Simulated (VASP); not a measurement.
Write the native input for VASP 6.6.1 that does the following.

```
Task                   : relaxation of cell and atoms
Functional             : PBEsol
Potentials or basis    : VASP PAW PBE potentials, release 64 (Cu, Te)
Cutoff                 : 600 eV
k mesh                 : 5 × 5 × 2
Occupations            : fermi-dirac, width 0.02 eV
Spin                   : no spin polarisation
Dipole correction      : no
Further INCAR settings : ALGO = Normal; EDIFF = 1e-06; IBRION = 2; EDIFFG = -0.05; NSW = 80; ISIF = 3
```

The structure of Cu2Te lies in POSCAR:

```
Cu2Te
1.0
    4.3040140000      0.0000000000      0.0000000000
   -2.1520070000      3.7273854622      0.0000000000
    0.0000000000      0.0000000000      8.5234770000
Cu Te
4 2
Direct
    0.6666666667      0.3333333333      0.1519500000
    0.3333333333      0.6666666667      0.1519500000
    0.3333333333      0.6666666667      0.8480500000
    0.6666666667      0.3333333333      0.8480500000
    0.0000000000      0.0000000000      0.2661900000
    0.0000000000      0.0000000000      0.7338100000
```

One way to write it, as run:

INCAR

```
ALGO = Normal ; EDIFF = 1E-6
EDIFFG = -0.05 ; ENCUT = 600
GGA = PS ; IBRION = 2
ISIF = 3 ; ISMEAR = -1
LASPH = T ; LCHARG = F
LREAL = F ; LWAVE = F
NELM = 80 ; NSW = 80
PREC = Accurate ; SIGMA = 0.02
```

KPOINTS

```
k-points
0
Gamma
  5 5 2
```

Potentials or basis: VASP PAW PBE potentials, release 64 (Cu, Te).

Run with:

```sh
$ cat potpaw_PBE.64/Cu/POTCAR potpaw_PBE.64/Te/POTCAR > POTCAR
$ mpirun -np 1 vasp_std > vasp.out
```

Results of the run:

```
Relaxed volume                        : 21.93 Å³/atom
Relaxed cell                          : a = 4.232 Å, b = 4.232 Å, c = 8.484 Å, α = 90.00°, β = 90.00°, γ = 120.00°
Space group after relaxing (to 0.1 Å) : P6/mmm (No. 191)
Energy gained by relaxing             : 10.2 meV/atom
Ionic steps                           : 5
Pressure after relaxing               : 0.1 GPa
Largest force after relaxing          : 0.031 eV/Å
Band gap on the k mesh                : zero (bands 28 and 29 overlap by 0.81 eV)
```

Caveat: the k points lie up to 0.37 Å⁻¹ apart in the final cell, too coarse for converged energies and pressures of a metal; the PAW data sets were made with another functional, which shifts forces and pressure a little; spin-orbit coupling is left out, which moves the levels of the heavy elements; this functional lacks dispersion, which binds layers or chains, so the pressure and a relaxed spacing across them are unreliable; the relaxation stopped at a loose force limit of 0.05 eV/Å, so its end isn't a converged minimum.

Run time: 4.3 min on 1 thread of Intel(R) Xeon(R) Platinum 8259CL CPU @ 2.50GHz (Skylake/Cascade Lake), with other jobs on the host, peak memory 0.32 GiB.
